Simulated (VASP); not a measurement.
## Vibrations of InSe at several levels of theory

Aim: the vibrations of InSe at the zone centre, at several levels of theory. The starting structure is a computed structure from the Materials Project.

Main program and level: VASP 6.6.1; Kohn-Sham DFT with plane waves and PAW; LDA, PBEsol and PBE.

## Step 1: The structure

The structure is hexagonal, space group P-6m2 (No. 187). The conventional cell has a = 4.047 Å, b = 4.047 Å, c = 18.052 Å, α = 90.00°, β = 90.00°, γ = 120.00°. In has 3 Se at 2.65 Å and 1 In at 2.79 Å nearest. Nearest to In lie 3 Se at 2.65 Å and 1 In at 2.79 Å. Nearest to Se lie 3 In at 2.65 Å. Nearest to Se lie 3 In at 2.65 Å. Farther neighbours and most contacts between anions are not listed.

Coordinates:

```xyz
8
Lattice="4.0473 0.0000 0.0000 -2.0237 3.5051 0.0000 0.0000 0.0000 18.0521" Properties=species:S:1:pos:R:3 pbc="T T T"
In    0.0000    2.3367    1.3971
In    0.0000    2.3367   16.6550
In    0.0000    0.0000    7.6289
In    0.0000    0.0000   10.4231
Se    0.0000    2.3367    6.3721
Se    0.0000    2.3367   11.6800
Se    2.0237    1.1684    2.6537
Se    2.0237    1.1684   15.3984
```

## Step 2: Modes with LDA

LDA, the lowest rung, knows the local density alone. The cell comes from a relaxation at this level, not shown (222.94 Å³).

INCAR reads:

```
SYSTEM = InSe
PREC = Accurate
ENCUT = 450
EDIFF = 1E-08
NELM = 100
ISMEAR = 0
SIGMA = 0.03
LREAL = .FALSE.
ALGO = Normal
GGA = CA
NBANDS = 47
LORBIT = 11
LWAVE = .FALSE.
LCHARG = .FALSE.
KPAR = 4
IBRION = 8
LEPSILON = .TRUE.
ISIF = 2
```

POSCAR reads:

```
InSe
1.0
    3.9776146520      0.0000000000      0.0000000000
   -1.9888073260      3.4447153351      0.0000000000
    0.0000000000      0.0000000000     16.2709593191
In Se
4 4
Direct
    0.3333333333      0.6666666667      0.0843456828
    0.3333333333      0.6666666667      0.9156543172
    0.0000000000      0.0000000000      0.4156612558
    0.0000000000      0.0000000000      0.5843387442
    0.3333333333      0.6666666667      0.3377301405
    0.3333333333      0.6666666667      0.6622698595
    0.6666666667      0.3333333333      0.1623490864
    0.6666666667      0.3333333333      0.8376509136
```

KPOINTS reads:

```
Automatic mesh
0
Gamma
6 6 2
0 0 0
```

The projector-augmented-wave data sets are In_d and Se (LDA family, release 64).

The run is started by

```
$ mpirun -np 4 vasp_std
```

The program printed:

```text
[banner, memory and clock lines left out]
running    4 mpi-ranks, on    1 nodes
 distrk:  each k-point on    1 cores,    4 groups
 distr:  one band on    1 cores,    1 groups

 POSCAR found type information on POSCAR InSe
 POSCAR found :  2 types and       8 ions
 LDA part: xc-table for (Slater(with rela. corr.)+CA(PZ))
 , standard interpolation
 POSCAR, INCAR and KPOINTS ok, starting setup
 FFT: planning ... GRIDC
 FFT: planning ... GRID_SOFT
 FFT: planning ... GRID
 WAVECAR not read
 entering main loop
       N       E                     dE             d eps       ncg     rms          rms(c)
DAV:   1     0.752088527347E+03    0.75209E+03   -0.31617E+04  1316   0.167E+03
DAV:   2     0.807997330693E+02   -0.67129E+03   -0.65248E+03  1323   0.447E+02
DAV:   3    -0.271559890269E+02   -0.10796E+03   -0.10466E+03  1606   0.193E+02
DAV:   4    -0.340591179249E+02   -0.69031E+01   -0.68596E+01  1561   0.488E+01
DAV:   5    -0.343186934379E+02   -0.25958E+00   -0.25944E+00  1674   0.933E+00    0.110E+01
DAV:   6    -0.334195474521E+02    0.89915E+00   -0.14427E+00  1710   0.161E+01    0.635E+00
DAV:   7    -0.333408351725E+02    0.78712E-01   -0.92624E-01  1945   0.561E+00    0.130E+00
DAV:   8    -0.333295088556E+02    0.11326E-01   -0.10220E-01  1939   0.319E+00    0.110E+00
DAV:   9    -0.333287433120E+02    0.76554E-03   -0.14975E-02  1649   0.497E-01    0.643E-01
DAV:  10    -0.333277605151E+02    0.98280E-03   -0.18410E-03  1989   0.460E-01    0.240E-01
DAV:  11    -0.333276986085E+02    0.61907E-04   -0.62221E-04  1936   0.183E-01    0.382E-02
DAV:  12    -0.333276925543E+02    0.60542E-05   -0.73640E-05  1938   0.590E-02    0.350E-02
DAV:  13    -0.333276942385E+02   -0.16842E-05   -0.97805E-06  1672   0.143E-02    0.751E-03
DAV:  14    -0.333276938536E+02    0.38492E-06   -0.23848E-06  1896   0.163E-02    0.423E-03
DAV:  15    -0.333276938699E+02   -0.16327E-07   -0.32625E-07  1696   0.297E-03    0.139E-03
DAV:  16    -0.333276938628E+02    0.70522E-08   -0.61886E-08  1488   0.177E-03
   1 F= -.33327694E+02 E0= -.33327694E+02  d E =-.693431E-07
 Linear response reoptimize wavefunctions to high precision
DAV:   1    -0.333276938645E+02   -0.16935E-08   -0.15266E-08  1258   0.831E-04
DAV:   2    -0.333276938646E+02   -0.81855E-10   -0.16058E-09   952   0.292E-04
DAV:   3    -0.333276938648E+02   -0.14552E-09   -0.50934E-10   938   0.156E-04
 Linear response G [H, r] |phi>, progress :
  Direction:   1
       N       E                     dE             d eps       ncg     rms
RMM:   1    -0.206843352090E+03   -0.20684E+03    0.15951E+03  1786   0.184E+02
RMM:   2    -0.252642411278E+03   -0.45799E+02   -0.14912E+02  2323   0.518E+01
RMM:   3    -0.256097825800E+03   -0.34554E+01   -0.20057E+01  2330   0.201E+01
RMM:   4    -0.256328814324E+03   -0.23099E+00   -0.25362E+00  2463   0.612E+00
RMM:   5    -0.256325433060E+03    0.33813E-02   -0.44252E-01  2488   0.270E+00
RMM:   6    -0.256337163885E+03   -0.11731E-01   -0.58896E-02  2578   0.853E-01
RMM:   7    -0.256338804569E+03   -0.16407E-02   -0.16205E-02  2679   0.376E-01
RMM:   8    -0.256338449481E+03    0.35509E-03   -0.17573E-03  2797   0.146E-01
RMM:   9    -0.256338690424E+03   -0.24094E-03   -0.18314E-03  2762   0.632E-02
RMM:  10    -0.256338512776E+03    0.17765E-03    0.95077E-04  2845   0.378E-02
RMM:  11    -0.256338592961E+03   -0.80185E-04    0.14144E-03  2817   0.278E-02
RMM:  12    -0.256338560139E+03    0.32822E-04   -0.81910E-04  2790   0.211E-02
RMM:  13    -0.256338592651E+03   -0.32512E-04    0.69778E-04  2748   0.195E-02
RMM:  14    -0.256338583457E+03    0.91941E-05   -0.58755E-04  2817   0.189E-02
RMM:  15    -0.256338582122E+03    0.13349E-05    0.24258E-04  2813   0.185E-02
RMM:  16    -0.256338582850E+03   -0.72824E-06   -0.93719E-04  2878   0.184E-02
 Linear response G [H, r] |phi>, progress :
  Direction:   2
       N       E                     dE             d eps       ncg     rms
RMM:   1    -0.215422889872E+03   -0.21542E+03    0.14363E+03  1808   0.181E+02
RMM:   2    -0.278436243419E+03   -0.63013E+02   -0.15227E+02  2313   0.522E+01
RMM:   3    -0.281556357386E+03   -0.31201E+01   -0.17804E+01  2335   0.197E+01
RMM:   4    -0.281803763734E+03   -0.24741E+00   -0.24190E+00  2429   0.592E+00
RMM:   5    -0.281799748689E+03    0.40150E-02   -0.40447E-01  2429   0.254E+00
RMM:   6    -0.281810056332E+03   -0.10308E-01   -0.99308E-02  2560   0.908E-01
RMM:   7    -0.281808939695E+03    0.11166E-02   -0.20511E-02  2540   0.366E-01
RMM:   8    -0.281808600767E+03    0.33893E-03   -0.69686E-03  2722   0.167E-01
RMM:   9    -0.281808363553E+03    0.23721E-03   -0.25592E-03  2674   0.727E-02
RMM:  10    -0.281808276106E+03    0.87447E-04   -0.11795E-03  2689   0.381E-02
RMM:  11    -0.281808314879E+03   -0.38773E-04   -0.14997E-03  2703   0.235E-02
RMM:  12    -0.281808247782E+03    0.67097E-04   -0.10720E-03  2688   0.191E-02
RMM:  13    -0.281808222999E+03    0.24783E-04   -0.13662E-04  2592   0.173E-02
RMM:  14    -0.281808218640E+03    0.43591E-05    0.12402E-03  2649   0.165E-02
RMM:  15    -0.281808222010E+03   -0.33697E-05   -0.86102E-04  2652   0.162E-02
RMM:  16    -0.281808205877E+03    0.16133E-04    0.21101E-03  2698   0.160E-02
 Linear response G [H, r] |phi>, progress :
  Direction:   3
       N       E                     dE             d eps       ncg     rms
[...]
RMM:   3    -0.108677791409E+00   -0.14604E-03   -0.11706E-03  2388   0.149E-01    0.492E-02
RMM:   4    -0.108667279106E+00    0.10512E-04   -0.23473E-04  2429   0.454E-02    0.210E-02
RMM:   5    -0.108667703509E+00   -0.42440E-06   -0.15779E-04  2435   0.217E-02    0.956E-03
RMM:   6    -0.108653075209E+00    0.14628E-04   -0.47943E-05  2426   0.681E-03    0.912E-03
RMM:   7    -0.108647436058E+00    0.56392E-05   -0.82228E-06  2453   0.287E-03    0.490E-03
RMM:   8    -0.108650561204E+00   -0.31251E-05   -0.13194E-05  2432   0.267E-03    0.141E-03
RMM:   9    -0.108649057017E+00    0.15042E-05    0.26544E-06  2567   0.935E-04    0.489E-04
RMM:  10    -0.108649736578E+00   -0.67956E-06   -0.72183E-07  2545   0.375E-04    0.348E-04
RMM:  11    -0.108649730020E+00    0.65581E-08    0.23000E-06  2511   0.264E-04    0.536E-05
RMM:  12    -0.108649707217E+00    0.22804E-07    0.30343E-06  2647   0.174E-04    0.472E-05
RMM:  13    -0.108649670335E+00    0.36881E-07    0.34287E-06  2621   0.141E-04    0.291E-05
RMM:  14    -0.108649726309E+00   -0.55974E-07    0.37392E-06  2703   0.129E-04    0.486E-06
[...]
RMM:  20    -0.108649711516E+00    0.23182E-07    0.37607E-06  2487   0.122E-04    0.179E-06
RMM:  21    -0.108649697778E+00    0.13737E-07    0.37834E-06  2513   0.122E-04    0.114E-06
RMM:  22    -0.108649658291E+00    0.39488E-07    0.38258E-06  2541   0.122E-04    0.907E-07
RMM:  23    -0.108649723678E+00   -0.65387E-07    0.38279E-06  2554   0.122E-04    0.653E-07
RMM:  24    -0.108649743909E+00   -0.20231E-07    0.38409E-06  2551   0.122E-04    0.670E-07
RMM:  25    -0.108649716538E+00    0.27371E-07    0.38102E-06  2567   0.122E-04    0.693E-07
RMM:  26    -0.108649707558E+00    0.89808E-08    0.38338E-06  2586   0.122E-04    0.419E-07
RMM:  27    -0.108649714434E+00   -0.68769E-08    0.38321E-06  2625   0.122E-04    0.706E-08
 first order change of Fermi-energy   0.24455E+00
 force on displaced ion       5 direction 3 :  -0.000  -0.000  -6.972
 Born effective charge ion    5 direction 3 :   0.000   0.000  -1.938
 Linear response progress:
  Degree of freedom:   7/  8
       N       E                     dE             d eps       ncg     rms          rms(c)
RMM:   1    -0.835099774078E-01   -0.83510E-01    0.74633E-02  7451   0.105E+00
RMM:   2    -0.808297116362E-01    0.26803E-02   -0.19273E-03  5560   0.363E-01    0.120E-01
RMM:   3    -0.814260957462E-01   -0.59638E-03   -0.11627E-03  7003   0.143E-01    0.463E-02
RMM:   4    -0.815983291978E-01   -0.17223E-03   -0.12775E-04  6923   0.433E-02    0.156E-02
RMM:   5    -0.816626991897E-01   -0.64370E-04   -0.13379E-05  7229   0.148E-02    0.629E-03
RMM:   6    -0.816511167709E-01    0.11582E-04   -0.17483E-06  7225   0.466E-03    0.224E-03
RMM:   7    -0.816501670450E-01    0.94973E-06   -0.14459E-06  7576   0.168E-03    0.917E-04
RMM:   8    -0.816518063878E-01   -0.16393E-05   -0.34284E-07  7176   0.665E-04    0.425E-04
RMM:   9    -0.816524719016E-01   -0.66551E-06   -0.33641E-07  7521   0.335E-04    0.131E-04
RMM:  10    -0.816524133202E-01    0.58581E-07   -0.36339E-07  7402   0.214E-04    0.643E-05
RMM:  11    -0.816524406663E-01   -0.27346E-07   -0.37984E-07  7179   0.163E-04    0.770E-06
RMM:  12    -0.816524197927E-01    0.20874E-07   -0.32452E-07  6972   0.147E-04    0.182E-05
RMM:  13    -0.816524308934E-01   -0.11101E-07   -0.35413E-07  7144   0.139E-04    0.406E-06
RMM:  14    -0.816524400835E-01   -0.91901E-08   -0.32904E-07  6731   0.135E-04    0.527E-06
RMM:  15    -0.816524399203E-01    0.16323E-09   -0.36587E-07  6548   0.134E-04    0.440E-06
RMM:  16    -0.816524297702E-01    0.10150E-07   -0.36396E-07  6502   0.134E-04    0.442E-06
RMM:  17    -0.816524323197E-01   -0.25495E-08   -0.35715E-07  6567   0.134E-04    0.416E-06
RMM:  18    -0.816524063492E-01    0.25971E-07   -0.37301E-07  6626   0.133E-04    0.421E-06
 first order change of Fermi-energy  -0.45880E-04
 force on displaced ion       7 direction 1 :  -5.584  -0.002  -0.000
 Born effective charge ion    7 direction 1 :  -2.514   0.000   0.000
 Linear response progress:
  Degree of freedom:   8/  8
       N       E                     dE             d eps       ncg     rms          rms(c)
RMM:   1    -0.110282688630E+00   -0.11028E+00    0.93460E-02  2595   0.106E+00
RMM:   2    -0.108603997691E+00    0.16787E-02   -0.31889E-03  1986   0.338E-01    0.135E-01
RMM:   3    -0.108632401568E+00   -0.28404E-04   -0.92345E-04  2392   0.145E-01    0.493E-02
RMM:   4    -0.108638026539E+00   -0.56250E-05   -0.19566E-04  2427   0.444E-02    0.209E-02
RMM:   5    -0.108634040781E+00    0.39858E-05   -0.10310E-04  2430   0.211E-02    0.962E-03
RMM:   6    -0.108623912830E+00    0.10128E-04   -0.42943E-05  2414   0.679E-03    0.953E-03
RMM:   7    -0.108618916008E+00    0.49968E-05   -0.10105E-05  2461   0.274E-03    0.544E-03
RMM:   8    -0.108620312272E+00   -0.13963E-05   -0.91667E-06  2427   0.275E-03    0.169E-03
RMM:   9    -0.108619538010E+00    0.77426E-06   -0.22203E-07  2563   0.927E-04    0.641E-04
RMM:  10    -0.108620236313E+00   -0.69830E-06   -0.49758E-06  2578   0.358E-04    0.540E-04
RMM:  11    -0.108620467994E+00   -0.23168E-06   -0.27193E-06  2475   0.297E-04    0.116E-04
RMM:  12    -0.108620445419E+00    0.22575E-07   -0.26767E-06  2611   0.174E-04    0.457E-05
RMM:  13    -0.108620437897E+00    0.75220E-08   -0.21421E-06  2619   0.135E-04    0.560E-05
RMM:  14    -0.108620470082E+00   -0.32185E-07   -0.26676E-06  2643   0.127E-04    0.259E-05
[...]
RMM:  26    -0.108620509455E+00   -0.34109E-07   -0.28008E-06  2597   0.114E-04    0.917E-07
RMM:  27    -0.108620513492E+00   -0.40370E-08   -0.27676E-06  2615   0.114E-04    0.774E-07
RMM:  28    -0.108620488911E+00    0.24581E-07   -0.27517E-06  2626   0.114E-04    0.650E-07
RMM:  29    -0.108620499690E+00   -0.10779E-07   -0.27410E-06  2638   0.114E-04    0.645E-07
RMM:  30    -0.108620481751E+00    0.17939E-07   -0.27492E-06  2644   0.114E-04    0.485E-07
RMM:  31    -0.108620504103E+00   -0.22352E-07   -0.27362E-06  2658   0.114E-04    0.430E-07
RMM:  32    -0.108620503784E+00    0.31913E-09   -0.27425E-06  2665   0.114E-04    0.422E-07
RMM:  33    -0.108620472440E+00    0.31344E-07   -0.27145E-06  2674   0.114E-04    0.436E-07
 first order change of Fermi-energy  -0.22960E+00
 force on displaced ion       7 direction 3 :   0.000  -0.000  -6.826
 Born effective charge ion    7 direction 3 :   0.000  -0.000  -1.864
 Born effective charges drift removed
 Linear response finished
```

Wall time 16 min (4 MPI ranks of Intel Xeon 6975P-C (Granite Rapids), shared host); peak memory 3.6 GiB.

The logs omit lines about the potential files and the build; timing stands in the text.

[end of part 1 of 3]

[Lines on the potential files, build, host, timing and source positions are cut from VASP's logs without a mark.]

[Logs are printed without paths, hosts, clocks, repeated set-up lines and the standing remarks that a program may print on its own settings, such as how far it seeks lower states.]

[Hosts, paths, dates, database ids (printed as entryN), source tags and the programs' standing remarks are cut or masked in the printed files.]
